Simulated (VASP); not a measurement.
ScGa3:

```
CELL_PARAMETERS angstrom
4.09500 0.00000 0.00000
0.00000 4.09500 0.00000
0.00000 0.00000 4.09500
ATOMIC_POSITIONS crystal
Ga 0.50000 0.50000 0.00000
Ga 0.50000 0.00000 0.50000
Ga 0.00000 0.50000 0.50000
Sc 0.00000 0.00000 0.00000
```

Base run:

| Property | Result |
| --- | --- |
| Program | VASP 6.6.1 |
| Functional | r2SCAN |
| Potentials or basis | VASP PAW PBE potentials, release 64 (Ga_d, Sc_sv) |
| Cutoff | 520 eV |
| k mesh | 7 × 7 × 7 |
| Occupations | fermi-dirac, width 0.05 eV |
| Spin | no spin polarisation |

Its results: pressure -1.0 GPa.

**Question.** The run is repeated on the same cell with these changes: functional from r2SCAN to PBE; occupations from fermi-dirac, width 0.05 eV to gaussian, width 0.012 eV. What comes out?

**Answer.** Pressure 1.3 GPa.

Caveats: the PAW data sets were made with another functional, which shifts forces and pressure a little (some runs).

Of two timed runs behind this (inputs of 4 atoms), the shorter took 25 s of wall time and the longer 5 min, on one MPI rank of Intel Xeon 6975P-C (Granite Rapids) or Intel Xeon Platinum 8559C (Emerald Rapids). The hosts were shared, so the times are rough.
